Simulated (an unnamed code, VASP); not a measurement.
# Ge3N4 in two plane-wave programs

Aim: how closely do two programs agree when they are given the same cell, functional and k mesh?

Method: plane waves, with VASP 6.6.1 beside it; single point at LDA, in the unnamed code.

## (1) Set-up

Symmetry: I-43d, No. 220, cubic system. Conventional cell: a = 6.865 Å, b = 6.865 Å, c = 6.865 Å, α = 90.00°, β = 90.00°, γ = 90.00°. Ge has 4 N at 1.86 Å nearest. N has 3 Ge at 1.86 Å nearest. Farther neighbours and most contacts between anions are not listed.

As a file:

```xyz
14
Lattice="-3.4326 3.4326 3.4326 3.4326 -3.4326 3.4326 3.4326 3.4326 -3.4326" Properties=species:S:1:pos:R:3 pbc="T T T"
Ge    3.4326    1.7163    0.8581
Ge    3.4326   -1.7163    2.5744
Ge    1.7163    0.8582    3.4326
Ge    0.8582    3.4326    1.7163
Ge   -1.7163    2.5744    3.4326
Ge    2.5744    3.4326   -1.7163
N    -0.1895    3.2431    0.1895
N     4.9594   -1.5268    1.5268
N     0.1895    0.1895    0.1895
N    -1.5268    1.5268    4.9594
N     3.2431    0.1895   -0.1895
N     1.5268    4.9594   -1.5268
N     0.1895   -0.1895    3.2431
N     1.9058    1.9058    1.9058
```

## (2) the unnamed code: single point, LDA

The unnamed code runs on its default PAW (the set named soft_2) files.

With cell and atoms fixed, the geometry can't cause a difference; cores, projectors, grids and the points listed under the comparison can.

The input, input.yaml:

```yaml
crystal:
  lattice:
    - [-3.4326, 3.4326, 3.4326]
    - [3.4326, -3.4326, 3.4326]
    - [3.4326, 3.4326, -3.4326]
  atoms:
    - { symbol: Ge, position: [0.375, 0.625, 0.75] }
    - { symbol: Ge, position: [0.125, 0.875, 0.25] }
    - { symbol: Ge, position: [0.625, 0.75, 0.375] }
    - { symbol: Ge, position: [0.75, 0.375, 0.625] }
    - { symbol: Ge, position: [0.875, 0.25, 0.125] }
    - { symbol: Ge, position: [0.25, 0.125, 0.875] }
    - { symbol: "N", position: [0.5, 0.0, 0.4448] }
    - { symbol: "N", position: [0.0, 0.9448, 0.5] }
    - { symbol: "N", position: [0.0552, 0.0552, 0.0552] }
    - { symbol: "N", position: [0.9448, 0.5, 0.0] }
    - { symbol: "N", position: [0.0, 0.4448, 0.5] }
    - { symbol: "N", position: [0.5, 0.0, 0.9448] }
    - { symbol: "N", position: [0.4448, 0.5, 0.0] }
    - { symbol: "N", position: [0.5552, 0.5552, 0.5552] }
hamiltonian:
  xc: lda
  pseudopotentials: { kind: paw }
kpoints:
  mp_grid: { grid: [4, 4, 4] }
scf:
  occupations: { method: gaussian, width: 0.01 }
  n_extra_bands: 7
output:
  forces: true
  stress: true
  eigenvalues: true
```

Launch:

```
$ dft run input.yaml --threads 4 --pin off --max-ram 9216MiB --backend cpu --events-out ev --progress --plain --runs-dir out
```

Numbers of over 12 decimals in the logs are rounded to 6 here.

The log of the run:

```text
scf.n_extra_bands = 7 over 62 filled bands (N_el = 124.0): the run solves 69 bands
Engine: dft, aarch64-unknown-linux-gnu
Pseudopotentials: kind: paw
Pseudopotential: Ge, paw, valence charge 14, recommended cutoff 420 eV (normal), Ge.paw
Pseudopotential: N, paw, valence charge 5, recommended cutoff 420 eV (normal), N.paw
Functional definition: SPW92
  exchange = slater_x
  correlation = pw_c
Crystal: 14 atoms, lattice volume = 161.782 Å³
Basis set: ecut = 420 eV, 3103 PW (Γ)
Bands: 69, of which v1, the nominal top of the filled ones, is band 62 counted from 1 (61 counted from 0)
Symmetry: 24 space group operations
Space group: I-43d (ITA 220), of the structure as read, at distance tolerance 5.4e-5 Å
k-points: 8 of 64 (time reversal used)
Non-local potential: Ge, projectors of the file, l = 0: 2, l = 1: 2, l = 2: 3, l = 3: 1
Non-local potential: N, projectors of the file, l = 0: 2, l = 1: 2, l = 2: 1
PAW form: soft (Blöchl's): semilocal exchange-correlation on the pseudo side does not see the compensation charge
PAW frozen core: Ge, regenerated for the run's functional, and the local potential with it (the file was generated under x = pbe(κ = 0.804, μ = 0.219515), c = pbe(β = 0.066725))
PAW frozen core: N, regenerated for the run's functional, and the local potential with it (the file was generated under x = pbe(κ = 0.804, μ = 0.219515), c = pbe(β = 0.066725))
PAW one-centre angular grid: Ge, 590 points (default); XC on 64 Gauss nodes
PAW one-centre angular grid: N, 110 points (default); XC on 64 Gauss nodes
Initial density: superposition of atomic densities (neutral atoms: chi_scale 0, normalization atom), corrected by the library's trained network
Initial wavefunctions: pseudopotential atomic-orbital guess
Functional: x = slater, c = lda
SCF iter   1: F=—  HF=-28286.923211 eV  |F-HF|=—  |Δ(HF+E_count)|=         —  Δρ=1.16e-2  dr2=2.21e-1  ethr=1.77e-3  ⟨swp⟩=6.1  Hψ=2214  notcnv=0
preconditioner: auto → Resta (q_TF=auto, 2.610 Å⁻¹)  ε∞=3.7  [insulator: Δε(μ)=1.527 eV  Ē_g=19.916 eV  σ=0.010 eV  W_gap=1.00  n_scr=54 (ndim 8)  ℏωp=32.5 eV  f_vac=0.001  D(μ)=0.00/eV (n_scr^D=0)  ε∞_Penn≈3.7]
SCF iter   2: F=—  HF=-28286.857065 eV  |F-HF|=—  |Δ(HF+E_count)|=   6.61e-2  Δρ=3.17e-3  dr2=8.55e-3  ethr=1.78e-4  ⟨swp⟩=2.0  Hψ=871  notcnv=0  defer=18
SCF iter   3: F=—  HF=-28286.854172 eV  |F-HF|=—  |Δ(HF+E_count)|=   2.89e-3  Δρ=1.42e-3  dr2=1.79e-3  ethr=6.89e-6  ⟨swp⟩=3.0  Hψ=926  notcnv=0  defer=18
SCF iter   4: F=—  HF=-28286.853593 eV  |F-HF|=—  |Δ(HF+E_count)|=   5.79e-4  Δρ=2.13e-4  dr2=4.36e-5  ethr=1.45e-6  ⟨swp⟩=2.1  Hψ=838  notcnv=0  defer=18
SCF iter   5: F=—  HF=-28286.853556 eV  |F-HF|=—  |Δ(HF+E_count)|=   3.65e-5  Δρ=7.12e-5  dr2=4.98e-6  ethr=3.52e-8  ⟨swp⟩=2.0  Hψ=1030  notcnv=0  defer=18
SCF iter   6: F=—  HF=-28286.853558 eV  |F-HF|=—  |Δ(HF+E_count)|=   1.49e-6  Δρ=1.62e-5  dr2=3.16e-7  ethr=4.01e-9  ⟨swp⟩=3.0  Hψ=1079  notcnv=0  defer=18
SCF iter   7: F=-28286.853558 eV  HF=-28286.853558 eV  |F-HF|=1.96e-10  |Δ(HF+E_count)|=   8.17e-8  Δρ=1.80e-6  dr2=5.24e-9  ethr=8.06e-11  ⟨swp⟩=9.0  Hψ=2074  notcnv=0
SCF 1 converged in 7 iterations: F = -28286.853558 eV  dr2 = 5.24e-9
  greatest PAW one-centre occupation: 0.999 electrons in one spin orbital (limit 2), on the Ge atom at site 1 (counted from 0), in its partial waves of l = 2
SCF converged after 7 iterations
Free energy (F): -28286.853558 eV
Harris-Foulkes:  -28286.853558 eV  (|F-HF|=1.96e-10)
Internal energy: -28286.853558 eV  (E = F + TS)
E sigma→0 (E₀):  -28286.853558 eV
Fermi energy:    10.478574 eV
--- Per-component energies (eV) ---
  E_band       = -715.481914
  E_kinetic    = 1716.940700
  E_local      = -15130.721698  (includes V_loc(G=0)·N_el)
  E_nonlocal   = 2935.412773
  E_hartree    = 6433.520631
  E_xc         = -920.569409
  E_vxc        = -992.002459  (∫ρ·V_xc dr)
  E_paw        = -12622.590691  (= ΣΔE_a)
  E_vpaw       = -2112.160704  (= ΣTr[D̂ρ^β])
  E_aug_tail   = 0.001633  (compensation charges beyond the density's cutoff)
  E_ewald      = -10710.937807
  E_core_change = 12.090310  (= ΣΔE_core)
  E_smearing   = -0.000000  (= −TS)
  E_closure    = -0.000000  (closes the sum)
  Σ components = -28286.853558   (vs F -28286.853558, Δ=0.00e0)
--- Forces (eV/Å), atoms counted from 1 ---
  atom   1  Ge    -0.00000000     0.00000000     0.00000000
  atom   2  Ge     0.00000000     0.00000000     0.00000000
  atom   3  Ge    -0.00000000     0.00000000    -0.00000000
  atom   4  Ge    -0.00000000    -0.00000000    -0.00000000
  atom   5  Ge     0.00000000     0.00000000     0.00000000
  atom   6  Ge    -0.00000000    -0.00000000    -0.00000000
  atom   7  N     -0.04500381    -0.04500381     0.04500381
  atom   8  N     -0.04500381     0.04500381    -0.04500381
  atom   9  N      0.04500381     0.04500381     0.04500381
  atom  10  N      0.04500381    -0.04500381    -0.04500381
  atom  11  N     -0.04500381     0.04500381    -0.04500381
  atom  12  N     -0.04500381    -0.04500381     0.04500381
  atom  13  N      0.04500381    -0.04500381    -0.04500381
  atom  14  N      0.04500381     0.04500381     0.04500381
  max |Σ_I F_I| component: 6.25e-17 eV/Å
--- Stress (GPa, compression-positive) ---
       -9.418788      -0.000000       0.000000
       -0.000000      -9.418788       0.000000
        0.000000       0.000000      -9.418788
  P = ⅓ Tr σ = -9.4188 GPa (-94.188 kbar)
--- Band table (eV; the first three rows and the last of 8) ---
  k-point 0: bands = [... 58 lower, 9.5987, 9.5987, 9.5987, 9.6418, 11.2864, 12.5676, 12.5676, 12.5676, ... 3 higher]
  k-point 1: bands = [... 58 lower, 8.7956, 9.2647, 9.6204, 9.6396, 12.4127, 12.7810, 12.9198, 13.3050, ... 3 higher]
  k-point 2: bands = [... 58 lower, 8.6502, 8.6502, 9.6706, 9.6706, 13.3199, 13.3199, 13.9842, 13.9842, ... 3 higher]
  k-point 7: bands = [... 58 lower, 8.1610, 8.1610, 8.5160, 8.5160, 14.6535, 14.6535, 14.6535, 14.6535, ... 3 higher]
```

It took 4.4 s on 4 threads of Arm Neoverse N1, shared host; peak memory 0.47 GiB; 15 s of CPU time.

In the SCF lines HF is the Harris–Foulkes energy and dr2 the Hartree energy of the density residual, in eV; the loop may stop once dr2 is under the threshold and the program's other checks hold. Hψ counts applications of the Hamiltonian.

The run ends at a pressure of -9.42 GPa, with forces up to 0.078 eV/Å.

## (3) VASP: single point, LDA

The same cell, functional (in two slightly different forms), mesh and smearing now go to VASP, with its own data sets and cutoff.

Lines of VASP's logs that name or quote its potential files are left out.

The input, INCAR:

```
SYSTEM = Ge3N4
PREC = Accurate
ENCUT = 520
EDIFF = 1E-07
NELM = 100
ISMEAR = 0
SIGMA = 0.01
LREAL = .FALSE.
ALGO = Normal
GGA = CA
NBANDS = 76
LORBIT = 11
LWAVE = .FALSE.
LCHARG = .FALSE.
KPAR = 4
```

The input, POSCAR:

```
Ge3N4
1.0
   -3.4326000000      3.4326000000      3.4326000000
    3.4326000000     -3.4326000000      3.4326000000
    3.4326000000      3.4326000000     -3.4326000000
Ge N
6 8
Direct
    0.3750000000      0.6250000000      0.7500000000
    0.1250000000      0.8750000000      0.2500000000
    0.6250000000      0.7500000000      0.3750000000
    0.7500000000      0.3750000000      0.6250000000
    0.8750000000      0.2500000000      0.1250000000
    0.2500000000      0.1250000000      0.8750000000
    0.5000000000      0.0000000000      0.4448000000
    0.0000000000      0.9448000000      0.5000000000
    0.0552000000      0.0552000000      0.0552000000
    0.9448000000      0.5000000000      0.0000000000
    0.0000000000      0.4448000000      0.5000000000
    0.5000000000      0.0000000000      0.9448000000
    0.4448000000      0.5000000000      0.0000000000
    0.5552000000      0.5552000000      0.5552000000
```

The input, KPOINTS:

```
Automatic mesh
0
Gamma
4 4 4
0 0 0
```

The projector-augmented-wave data sets are Ge_d and N (PBE family, release 64).

Launch:

```
$ mpirun -np 4 vasp_std
```

The log of the run:

```text
[banner, memory and clock lines left out]
running    4 mpi-ranks, on    1 nodes
 distrk:  each k-point on    1 cores,    4 groups
 distr:  one band on    1 cores,    1 groups

 POSCAR found type information on POSCAR GeN
 POSCAR found :  2 types and      14 ions
|                                                                             |
|               ----> ADVICE to this user running VASP <----                  |
|                                                                             |
|     You enforced a specific xc type in the INCAR file but a different       |
|     [... a line on the potential file left out ...]
|     I HOPE YOU KNOW WHAT YOU ARE DOING!                                     |
|                                                                             |

 LDA part: xc-table for (Slater(with rela. corr.)+CA(PZ))
 , standard interpolation
 POSCAR, INCAR and KPOINTS ok, starting setup
 FFT: planning ... GRIDC
 FFT: planning ... GRID_SOFT
 FFT: planning ... GRID
 WAVECAR not read
 entering main loop
       N       E                     dE             d eps       ncg     rms          rms(c)
DAV:   1     0.189005715577E+04    0.18901E+04   -0.51073E+04  1628   0.433E+03
DAV:   2     0.359161445765E+03   -0.15309E+04   -0.14455E+04  1224   0.120E+03
DAV:   3    -0.700401825631E+02   -0.42920E+03   -0.41051E+03  1288   0.307E+02
DAV:   4    -0.118372528221E+03   -0.48332E+02   -0.47394E+02  1416   0.116E+02
DAV:   5    -0.120624990268E+03   -0.22525E+01   -0.22305E+01  1488   0.247E+01    0.219E+01
DAV:   6    -0.106043066657E+03    0.14582E+02   -0.49121E+01  1828   0.509E+01    0.778E+00
DAV:   7    -0.106105650191E+03   -0.62584E-01   -0.51915E+00  1416   0.871E+00    0.496E+00
DAV:   8    -0.105938245298E+03    0.16740E+00   -0.65192E-01  1712   0.698E+00    0.969E-01
DAV:   9    -0.105907491175E+03    0.30754E-01   -0.15505E-01  1728   0.321E+00    0.299E-01
DAV:  10    -0.105908461169E+03   -0.96999E-03   -0.12217E-02  1568   0.725E-01    0.108E-01
DAV:  11    -0.105908499816E+03   -0.38647E-04   -0.90103E-04  1464   0.244E-01    0.285E-02
DAV:  12    -0.105908496969E+03    0.28463E-05   -0.37462E-05  1776   0.700E-02    0.173E-02
DAV:  13    -0.105908494560E+03    0.24094E-05   -0.18000E-05  1768   0.339E-02    0.313E-03
DAV:  14    -0.105908494692E+03   -0.13239E-06   -0.26794E-06  1416   0.130E-02    0.147E-03
DAV:  15    -0.105908494703E+03   -0.11041E-07   -0.81765E-08   840   0.307E-03
   1 F= -.10590849E+03 E0= -.10590849E+03  d E =-.150565E-83
```

Parts of OUTCAR (step 3):

```text
ion  position               nearest neighbor table
   1  0.375  0.625  0.750-  11 1.86  12 1.86  13 1.86  14 1.86
   2  0.125  0.875  0.250-   7 1.86  10 1.86   9 1.86   8 1.86
   3  0.625  0.750  0.375-   7 1.86   8 1.86  13 1.86  14 1.86
   4  0.750  0.375  0.625-   7 1.86  10 1.86  14 1.86  11 1.86
   5  0.875  0.250  0.125-   9 1.86  11 1.86  12 1.86  10 1.86
   6  0.250  0.125  0.875-   8 1.86  12 1.86  13 1.86   9 1.86
   7  0.500  0.000  0.445-   2 1.86   3 1.86   4 1.86
   8  0.000  0.945  0.500-   3 1.86   6 1.86   2 1.86
   9  0.055  0.055  0.055-   5 1.86   2 1.86   6 1.86
  10  0.945  0.500  0.000-   2 1.86   4 1.86   5 1.86
  11  0.000  0.445  0.500-   1 1.86   5 1.86   4 1.86
  12  0.500  0.000  0.945-   1 1.86   5 1.86   6 1.86
  13  0.445  0.500  0.000-   3 1.86   6 1.86   1 1.86
  14  0.555  0.555  0.555-   4 1.86   3 1.86   1 1.86

  LATTYP: Found a body centered cubic cell.
 ALAT       =     6.8652000000

 Subroutine GETGRP returns: Found 24 space group operations
 (whereof  3 operations were pure point group operations)

The static configuration has the point symmetry C_3 .
 The point group associated with its full space group is T_d .

 Found      8 irreducible k-points:

   k-points           NKPTS =      8   k-points in BZ     NKDIM =      8   number of bands    NBANDS=     76

   dimension x,y,z NGX =    48 NGY =   48 NGZ =   48
   dimension x,y,z NGXF=    96 NGYF=   96 NGZF=   96

   ENCUT  =  520.0 eV  38.22 Ry    6.18 a.u.  11.05 11.05 11.05*2*pi/ulx,y,z

   NELECT =     124.0000    total number of electrons

 k-points in reciprocal lattice and weights: Automatic mesh
   0.00000000  0.00000000  0.00000000       0.016
   0.25000000  0.00000000  0.00000000       0.188
   0.50000000  0.00000000  0.00000000       0.094
   0.25000000  0.25000000  0.00000000       0.375
   0.25000000  0.25000000  0.25000000       0.031
  -0.25000000  0.25000000  0.25000000       0.094
   0.50000000  0.50000000  0.25000000       0.188
   0.50000000  0.50000000  0.50000000       0.016

 average (electrostatic) potential at core
       1 -72.8106       2 -72.8106       3 -72.8106       4 -72.8106       5 -72.8106
       6 -72.8106       7 -62.0339       8 -62.0339       9 -62.0339      10 -62.0339
      11 -62.0339      12 -62.0339      13 -62.0339      14 -62.0339

 E-fermi :   5.7680

 k-point     1 :       0.0000    0.0000    0.0000
  band No.  band energies     occupation
    ...
     58       3.9876      2.00000
     59       5.5599      2.00000
     60       5.5599      2.00000
     61       5.5599      2.00000
     62       5.6033      2.00000
     63       7.2669      0.00000
     64       8.5379      0.00000
     65       8.5379      0.00000
     66       8.5379      0.00000
     67       9.7161      0.00000
    ...

 k-point     2 :       0.2500    0.0000    0.0000
  band No.  band energies     occupation
    ...
     58       4.1145      2.00000
     59       4.7567      2.00000
     60       5.2245      2.00000
     61       5.5813      2.00000
     62       5.6008      2.00000
     63       8.3878      0.00000
     64       8.7491      0.00000
     65       8.8894      0.00000
     66       9.2735      0.00000
     67       9.7394      0.00000
    ...

 k-point     3 :       0.5000    0.0000    0.0000
  band No.  band energies     occupation
    ...
     58       3.8488      2.00000
     59       4.6087      2.00000
     60       4.6087      2.00000
     61       5.6315      2.00000
     62       5.6315      2.00000
     63       9.2918      0.00000
     64       9.2918      0.00000
     65       9.9505      0.00000
     66       9.9505      0.00000
     67      10.8792      0.00000
    ...

  Total       -8.7858744     -8.7858744     -8.7858744      0.0000000     -0.0000000     -0.0000000
  in kB      -87.0093624    -87.0093624    -87.0093624      0.0000000     -0.0000000     -0.0000000
  external PRESSURE =     -87.0093624 kB  Pullay stress =       0.0000000 kB

  energy-cutoff  :      520.00
  volume of cell :      161.78
      direct lattice vectors                 reciprocal lattice vectors
    -3.432600000  3.432600000  3.432600000     0.000000000  0.145662180  0.145662180
     3.432600000 -3.432600000  3.432600000     0.145662180  0.000000000  0.145662180
     3.432600000  3.432600000 -3.432600000     0.145662180  0.145662180  0.000000000

 POSITION                                       TOTAL-FORCE (eV/Angst)
 -----------------------------------------------------------------------------------
      3.43260      1.71630      0.85815         0.000000      0.000000     -0.000000
      3.43260     -1.71630      2.57445         0.000000      0.000000     -0.000000
      1.71630      0.85815      3.43260         0.000000      0.000000     -0.000000
      0.85815      3.43260      1.71630         0.000000      0.000000     -0.000000
     -1.71630      2.57445      3.43260         0.000000      0.000000     -0.000000
      2.57445      3.43260     -1.71630         0.000000      0.000000     -0.000000
     -0.18948      3.24312      0.18948        -0.040076     -0.040076      0.040076
      4.95942     -1.52682      1.52682        -0.040076      0.040076     -0.040076
      0.18948      0.18948      0.18948         0.040076      0.040076      0.040076
     -1.52682      1.52682      4.95942         0.040076     -0.040076     -0.040076
      3.24312      0.18948     -0.18948        -0.040076      0.040076     -0.040076
      1.52682      4.95942     -1.52682        -0.040076     -0.040076      0.040076
      0.18948     -0.18948      3.24312         0.040076     -0.040076     -0.040076
      1.90578      1.90578      1.90578         0.040076      0.040076      0.040076
 -----------------------------------------------------------------------------------
    total drift:                               -0.000002     -0.000002     -0.000003

  FREE ENERGIE OF THE ION-ELECTRON SYSTEM (eV)
  ---------------------------------------------------
  free  energy   TOTEN  =      -105.9084947034 eV

  energy  without entropy=     -105.9084947034  energy(sigma->0) =     -105.90849470

 total charge
# of ion       s       p       d       tot
------------------------------------------
    1        0.997   1.314  10.333  12.644
    2        0.997   1.314  10.333  12.644
    3        0.997   1.314  10.333  12.644
    4        0.997   1.314  10.333  12.644
    5        0.997   1.314  10.333  12.644
    6        0.997   1.314  10.333  12.644
    7        1.202   2.556   0.000   3.758
    8        1.202   2.556   0.000   3.758
    9        1.202   2.556   0.000   3.758
   10        1.202   2.556   0.000   3.758
   11        1.202   2.556   0.000   3.758
   12        1.202   2.556   0.000   3.758
   13        1.202   2.556   0.000   3.758
   14        1.202   2.556   0.000   3.758
--------------------------------------------------
tot         15.600  28.335  61.996 105.931

[... 3 further parts left out ...]
```

The PAW data sets were made with PBE, though LDA sets exist; this is a small mismatch.

## (4) Differences

Known differences besides the PAW data sets themselves: the two LDA forms differ slightly; the cutoff is 420 eV in the unnamed code and 520 eV in VASP; the unnamed code makes its cores anew for this functional, VASP keeps those of its PBE data sets. Total energies have different zeros and are not compared.

Compared:

| quantity | unnamed code | VASP | difference |
| --- | --- | --- | --- |
| pressure (GPa) | -9.42 | -8.70 | -0.72 |
| gap on the k mesh (eV) | 1.616 | 1.635 | -0.020 |

Forces on 10 of the 14 atoms, picked by the larger force of the two programs (eV/Å; atoms numbered as in POSCAR):

| atom | unnamed code x, y, z | VASP x, y, z |
| --- | --- | --- |
| Ge3 | 0.000, 0.000, 0.000 | 0.000, 0.000, 0.000 |
| Ge4 | 0.000, 0.000, 0.000 | 0.000, 0.000, 0.000 |
| N7 | -0.045, -0.045, 0.045 | -0.040, -0.040, 0.040 |
| N8 | -0.045, 0.045, -0.045 | -0.040, 0.040, -0.040 |
| N9 | 0.045, 0.045, 0.045 | 0.040, 0.040, 0.040 |
| N10 | 0.045, -0.045, -0.045 | 0.040, -0.040, -0.040 |
| N11 | -0.045, 0.045, -0.045 | -0.040, 0.040, -0.040 |
| N12 | -0.045, -0.045, 0.045 | -0.040, -0.040, 0.040 |
| N13 | 0.045, -0.045, -0.045 | 0.040, -0.040, -0.040 |
| N14 | 0.045, 0.045, 0.045 | 0.040, 0.040, 0.040 |

The forces differ by 3.7 meV/Å r.m.s., which is 12.3 % of the r.m.s. force of 0.03 eV/Å (both taken over all components). The unnamed code's pressure holds a Pulay correction of 0.65 GPa; VASP's holds none.

## (5) Results

| Property | Result |
| --- | --- |
| r.m.s. force difference (single point, LDA) | 3.7 meV/Å |
| difference in pressure (single point, LDA) | -0.72 GPa |

The difference in pressure is -0.72 GPa (single point, LDA), within the 1 GPa picked in this series as the mark of a large difference. Differences of this kind measure data sets and numerical settings, not the functional's error against experiment.

[Lines on the potential files, build, host, timing and source positions are cut from VASP's logs without a mark.]

[Logs are printed without paths, hosts, clocks, repeated set-up lines and the standing remarks that a program may print on its own settings, such as how far it seeks lower states.]

[Hosts, paths, dates, database ids (printed as entryN), source tags and the programs' standing remarks are cut or masked in the printed files.]
